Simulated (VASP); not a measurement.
# BeSe (F-43m) in VASP: single point with r2SCAN

Aim: the single point of BeSe with r2SCAN.

Program: VASP 6.6.1. These are calculated values, not measurements. Logs are shortened: lines on timing, memory, paths and dates and some standing lists are left out, and cuts for length are marked.

**1. The cell of the first run**

It takes space group F-43m (No. 216, cubic). The conventional cell has a = 5.230 Å, b = 5.230 Å, c = 5.230 Å, α = 90.00°, β = 90.00°, γ = 90.00°. Be (site symmetry -43m) has 4 Se at 2.26 Å within 3.0 Å. Se (site symmetry -43m) has 4 Be at 2.26 Å within 3.0 Å.

**2. Single point, r2SCAN**

Input file POSCAR:

```
BeSe
1.0
    0.0000000000      2.6147522471      2.6147522471
    2.6147522471      0.0000000000      2.6147522471
    2.6147522471      2.6147522471      0.0000000000
Be Se
1 1
Direct
    0.0000000000      0.0000000000      0.0000000000
    0.7500000000      0.7500000000      0.7500000000
```

Input file INCAR.step1:

```
SYSTEM = BeSe
PREC     = Accurate       ! precision mode
ENCUT    = 660            ! plane-wave cutoff, eV
ISMEAR   = 0              ! smearing method
SIGMA    = 0.01           ! smearing width, eV
LREAL    = .False.        ! projectors in reciprocal space
LASPH    = .True.         ! aspherical terms in the spheres
NELM     = 120            ! most SCF steps
NBANDS   = 11             ! bands
GGA      = PE             ! functional
ALGO     = Normal         ! electronic algorithm
EDIFF    = 1E-5           ! SCF threshold, eV
LWAVE    = .True.         ! write WAVECAR
LCHARG   = .False.        ! write CHGCAR
GGA_COMPAT= .False.
```

Input file INCAR.step2:

```
SYSTEM = BeSe
PREC     = Accurate       ! precision mode
ENCUT    = 660            ! plane-wave cutoff, eV
EDIFF    = 1E-6           ! SCF threshold, eV
ISMEAR   = 0              ! smearing method
SIGMA    = 0.01           ! smearing width, eV
LREAL    = .False.        ! projectors in reciprocal space
LASPH    = .True.         ! aspherical terms in the spheres
NELM     = 120            ! most SCF steps
ALGO     = Normal         ! electronic algorithm
ISIF     = 2              ! what is computed and relaxed
LWAVE    = .False.        ! write WAVECAR
LCHARG   = .True.         ! write CHGCAR
METAGGA  = R2SCAN         ! meta-GGA
LMIXTAU  = .True.       
LELF     = .True.         ! ELF
LVHAR    = .True.       
NBANDS   = 11             ! bands
ISTART   = 1            
GGA_COMPAT= .False.
```

Input file KPOINTS:

```
regular mesh
0
Gamma
  6 6 6
  0 0 0
```

Potentials or basis: VASP PAW PBE potentials, release 64 (Be, Se).

Started as:

```
cat potpaw_PBE.64/Be/POTCAR potpaw_PBE.64/Se/POTCAR > POTCAR
cp INCAR.step1 INCAR
mpirun -np 1 vasp_std > vasp.out
cp INCAR.step2 INCAR
mpirun -np 1 vasp_std > vasp.out
```

OUTCAR:

```text
SYSTEM = BeSe
   PREC = Accurate
   ENCUT = 660
   EDIFF = 1E-6
   ISMEAR = 0
   LREAL = .False.
   LASPH = .True.
   NELM = 120
   ISIF = 2
   METAGGA = R2SCAN
   ISTART = 1

 ion  position               nearest neighbor table
   1  0.000  0.000  0.000-   2 2.26   2 2.26   2 2.26   2 2.26
   2  0.750  0.750  0.750-   1 2.26   1 2.26   1 2.26   1 2.26

  LATTYP: Found a face centered cubic cell.
 ALAT       =     5.2295044942

  Lattice vectors:

 A1 = (   0.0000000000,   2.6147522471,   2.6147522471)
 A2 = (   2.6147522471,   0.0000000000,   2.6147522471)
 A3 = (   2.6147522471,   2.6147522471,   0.0000000000)

Analysis of symmetry for initial positions (statically):
=====================================================================
 Subroutine PRICEL returns:
 Original cell was already a primitive cell.

 Routine SETGRP: Setting up the symmetry group for a
 face centered cubic supercell.

 Subroutine GETGRP returns: Found 24 space group operations
 (whereof 24 operations were pure point group operations)
 out of a pool of 48 trial point group operations.

The static configuration has the point symmetry T_d .

Analysis of symmetry for dynamics (positions and initial velocities):
=====================================================================
 Subroutine PRICEL returns:
 Original cell was already a primitive cell.

 Routine SETGRP: Setting up the symmetry group for a
 face centered cubic supercell.

 Subroutine GETGRP returns: Found 24 space group operations
 (whereof 24 operations were pure point group operations)
 out of a pool of 48 trial point group operations.

The dynamic configuration has the point symmetry T_d .

 Subroutine INISYM returns: Found 24 space group operations
 (whereof 24 operations are pure point group operations),
 and found     1 'primitive' translations

----------------------------------------------------------------------------------------

                                     Primitive cell

  volume of cell :      35.7538

  direct lattice vectors                    reciprocal lattice vectors
     0.000000000  2.614752247  2.614752247    -0.191222706  0.191222706  0.191222706
     2.614752247  0.000000000  2.614752247     0.191222706 -0.191222706  0.191222706
     2.614752247  2.614752247  0.000000000     0.191222706  0.191222706 -0.191222706

  length of vectors
     3.697818090  3.697818090  3.697818090     0.331207442  0.331207442  0.331207442

  position of ions in fractional coordinates (direct lattice)
     0.000000000  0.000000000  0.000000000
     0.750000000  0.750000000  0.750000000

  ion indices of the primitive-cell ions
   primitive index   ion index
                 1           1
                 2           2

----------------------------------------------------------------------------------------

 KPOINTS: regular mesh

Automatic generation of k-mesh.
 Grid dimensions read from file:
 generate k-points for:    6    6    6

 Generating k-lattice:

  Cartesian coordinates                     Fractional coordinates (reciprocal lattice)
    -0.031870451  0.031870451  0.031870451     0.166666667  0.000000000  0.000000000
     0.031870451 -0.031870451  0.031870451     0.000000000  0.166666667  0.000000000
     0.031870451  0.031870451 -0.031870451     0.000000000  0.000000000  0.166666667

  Length of vectors
     0.055201240  0.055201240  0.055201240

  Shift w.r.t. Gamma in fractional coordinates (k-lattice)
     0.000000000  0.000000000  0.000000000

 Subroutine IBZKPT returns following result:
 ===========================================

 Found     16 irreducible k-points:

 Following reciprocal coordinates:
            Coordinates               Weight
  0.000000  0.000000  0.000000      1.000000
  0.166667  0.000000  0.000000      8.000000
  0.333333  0.000000  0.000000      8.000000
  0.500000  0.000000  0.000000      4.000000
  0.166667  0.166667  0.000000      6.000000
  0.333333  0.166667  0.000000     24.000000
[... 8 lines left out ...]
 -0.333333  0.333333  0.166667     24.000000
 -0.333333  0.500000  0.166667     12.000000
   k-points           NKPTS =     16   k-points in BZ     NKDIM =     16   number of bands    NBANDS=     11
   number of dos      NEDOS =    301   number of ions     NIONS =      2
   total plane-waves  NPLWV =  32768
   dimension x,y,z NGX =    32 NGY =   32 NGZ =   32
   dimension x,y,z NGXF=    64 NGYF=   64 NGZF=   64
   ions per type =               1   1
   NGX,Y,Z   is equivalent  to a cutoff of  14.39, 14.39, 14.39 a.u.
   NGXF,Y,Z  is equivalent  to a cutoff of  28.77, 28.77, 28.77 a.u.
 SYSTEM =  BeSe
   PREC   = accura    normal or accurate (medium, high low for compatibility)
   ISTART =      1    job   : 0-new  1-cont  2-samecut
   ICHARG =      0    charge: 1-file 2-atom 10-const
   ISPIN  =      1    spin polarized calculation?
   LNONCOLLINEAR =      F non collinear calculations
   LSORBIT =      F    spin-orbit coupling
   LASPH  =      T    aspherical Exc in radial PAW
   ENCUT  =  660.0 eV  48.51 Ry    6.96 a.u.   7.75  7.75  7.75*2*pi/ulx,y,z
   NELM   =    120;   NELMIN=  2; NELMDL=  0     # of ELM steps
   EDIFF  = 0.1E-05   stopping-criterion for ELM
   LREAL  =      F    real-space projection
   EDIFFG = 0.1E-04   stopping-criterion for IOM
   NSW    =      0    number of steps for IOM
   IBRION =     -1    ionic relax: 0-MD 1-quasi-New 2-CG
   NFREE  =      0    steps in history (QN), initial steepest desc. (CG)
   ISIF   =      2    stress and relaxation
   ISYM   =      2    0-nonsym 1-usesym 2-fastsym
   POTIM  = 0.5000    time-step for ionic-motion
   TEBEG  =    0.0;   TEEND  =   0.0 temperature during run
   PSTRESS=    0.0 pullay stress
   NELECT =       8.0000    total number of electrons
   NUPDOWN=      -1.0000    fix difference up-down
   EMIN   =  10.00;   EMAX   =-10.00  energy-range for DOS
   EFERMI =   0.00;   METHOD = LEGACY
   ISMEAR =     0;   SIGMA  =   0.01  broadening in eV -4-tet -1-fermi 0-gaus
   EFERMI_NEDOS =   21; number of points for ismear=-14 and -15
   IALGO  =     38    algorithm
   IMIX   =      4    mixing-type and parameters
     AMIX     =   0.40;   BMIX     =  1.00
     AMIX_MAG =   1.60;   BMIX_MAG =  1.00
  volume/ion in A,a.u.               =      17.88       120.64
  Fermi-wavevector in a.u.,A,eV,Ry     =   0.993873  1.878148 13.439615  0.987784
  Thomas-Fermi vector in A             =   2.125785
   LORBIT       =      0    0 simple, 1 ext, 2 COOP (PROOUT), +10 PAW based schemes
   METAGGA = R2SCAN    functional components
   LHFCALC =     F    Hartree Fock is set to
   AEXX    =    0.0000 exact exchange contribution
   IVDW    =     0    specifies the selected vdW correction
   LEPSILON=     F    determine dielectric tensor
   LRPA    =     F    only Hartree local field effects (RPA)
 non-spin polarized calculation
 Gauss-broadening in eV      SIGMA  =   0.01
  energy-cutoff  :      660.00
  volume of cell :       35.75
 maximum number of plane-waves:      1384
   NGX = 15   NGY = 15   NGZ = 15

 number of electron       8.0000000 magnetization

 Free energy of the ion-electron system (eV)
  ---------------------------------------------------
  ext. energy  EPLUGINS =         0.00000000
  ---------------------------------------------------
  free energy    TOTEN  =       -20.51631352 eV

  energy without entropy =      -20.51631352  energy(sigma->0) =      -20.51631352

 E-fermi :   2.7143     XC(G=0):  -9.6449

 val. band max:        2.6552642768   @ k =   0.0000   0.0000   0.0000
 cond. band min:       5.8556996760   @ k =   0.5000   0.5000   0.0000
 fundamental gap:      3.2004353992
 Fermi energy:         2.7142559595

 k-point     1 :       0.0000    0.0000    0.0000
  band No.  band energies     occupation
      1     -11.3545      2.00000
      2       2.6553      2.00000
      3       2.6553      2.00000
      4       2.6553      2.00000
      5       7.3940      0.00000
      6       8.2546      0.00000
      7       8.2546      0.00000
      8       8.2546      0.00000
      9      15.3433      0.00000
     10      15.6604      0.00000
     11      15.6604      0.00000

 k-point     2 :       0.1667    0.0000    0.0000
  band No.  band energies     occupation
      1     -11.0930      2.00000
      2       0.7247      2.00000
      3       2.3363      2.00000
      4       2.3363      2.00000
      5       7.6946      0.00000
      6       8.7945      0.00000
      7       8.7945      0.00000
      8       9.9221      0.00000
      9      14.5420      0.00000
     10      14.5420      0.00000
     11      15.6332      0.00000

 k-point     3 :       0.3333    0.0000    0.0000
  band No.  band energies     occupation
      1     -10.4630      2.00000
      2      -1.8001      2.00000
      3       1.8378      2.00000
      4       1.8378      2.00000
      5       7.5133      0.00000
      6       9.2517      0.00000
      7       9.2517      0.00000
      8      12.6147      0.00000
      9      15.1894      0.00000
     10      15.1894      0.00000
     11      15.4244      0.00000

 k-point     4 :       0.5000    0.0000    0.0000
  band No.  band energies     occupation
      1     -10.0632      2.00000
      2      -2.8908      2.00000
      3       1.6327      2.00000
      4       1.6327      2.00000
      5       7.4211      0.00000
      6       9.1972      0.00000
      7       9.1972      0.00000
      8      13.2972      0.00000
      9      16.7928      0.00000
     10      17.5425      0.00000
     11      17.5425      0.00000
[... 127 lines left out ...]
 k-point    14 :       0.5000    0.3333    0.1667
  band No.  band energies     occupation
      1     -10.0054      2.00000
      2      -1.6882      2.00000
      3      -0.2443      2.00000
      4       0.8157      2.00000
      5       8.2926      0.00000
      6       9.6594      0.00000
      7       9.8721      0.00000
      8      12.6671      0.00000
      9      15.1827      0.00000
     10      16.3256      0.00000
     11      18.8246      0.00000

 k-point    15 :      -0.3333    0.3333    0.1667
  band No.  band energies     occupation
      1      -9.7192      2.00000
      2      -2.0750      2.00000
      3      -0.7109      2.00000
      4       0.3848      2.00000
      5       8.8615      0.00000
      6       9.2775      0.00000
      7      11.7970      0.00000
      8      12.3577      0.00000
      9      13.6940      0.00000
     10      17.8651      0.00000
     11      18.3593      0.00000

 k-point    16 :      -0.3333    0.5000    0.1667
  band No.  band energies     occupation
      1      -9.5964      2.00000
      2      -1.9393      2.00000
      3      -0.6272      2.00000
      4      -0.3311      2.00000
      5       7.7772      0.00000
      6       9.0902      0.00000
      7      12.1570      0.00000
      8      12.7937      0.00000
      9      16.7105      0.00000
     10      16.8965      0.00000
     11      19.2602      0.00000

------------------------ aborting loop because EDIFF is reached ----------------------------------------

  FORCE on cell =-STRESS in cart. coord.  units (eV):
  Direction    XX          YY          ZZ          XY          YZ          ZX
  --------------------------------------------------------------------------------------
  -------------------------------------------------------------------------------------
  Total       -0.5964525     -0.5964525     -0.5964525      0.0000000      0.0000000      0.0000000
  in kB      -26.7278982    -26.7278982    -26.7278982      0.0000000      0.0000000      0.0000000
  external PRESSURE =     -26.7278982 kB  Pullay stress =       0.0000000 kB

 VOLUME and BASIS-vectors are now :
 -----------------------------------------------------------------------------
  energy-cutoff  :      660.00
  volume of cell :       35.75
      direct lattice vectors                 reciprocal lattice vectors
     0.000000000  2.614752247  2.614752247    -0.191222706  0.191222706  0.191222706
     2.614752247  0.000000000  2.614752247     0.191222706 -0.191222706  0.191222706
     2.614752247  2.614752247  0.000000000     0.191222706  0.191222706 -0.191222706

 POSITION                                       TOTAL-FORCE (eV/Angst)
 -----------------------------------------------------------------------------------
      0.00000      0.00000      0.00000         0.000000     -0.000000      0.000000
      3.92213      3.92213      3.92213        -0.000000      0.000000     -0.000000
 -----------------------------------------------------------------------------------
    total drift:                               -0.000000     -0.000000     -0.000000

  FREE ENERGIE OF THE ION-ELECTRON SYSTEM (eV)
  ---------------------------------------------------
  free  energy   TOTEN  =       -20.5163135184 eV

  energy  without entropy=      -20.5163135184  energy(sigma->0) =      -20.51631352
```

It used 34 s of CPU time on 1 thread of AMD EPYC 7R13 Processor (Zen 3) (shared host).

Results:

```yaml
Free_energy: -20.5163 eV
Pressure: -2.7 GPa
Band_gap_on_the_k_mesh: 3.20 eV, indirect (least direct gap 4.74 eV)
```

Levels at points of the mesh, in eV from the valence-band top:
| k point | band 2 | band 3 | band 4 | band 5 | band 6 | band 7 |
| --- | --- | --- | --- | --- | --- | --- |
| (0.00, 0.00, 0.00) | 0.00 | 0.00 | 0.00 | 4.74 | 5.60 | 5.60 |
| (0.50, 0.00, 0.00) | -5.55 | -1.02 | -1.02 | 4.77 | 6.54 | 6.54 |
| (0.50, 0.50, 0.00) | -4.98 | -2.54 | -2.54 | 3.20 | 4.69 | 12.35 |

Caveat: the PAW data sets were made with another functional, which shifts forces and pressure a little. r2SCAN opens gaps a little over a GGA but as a rule still falls short of measured ones.
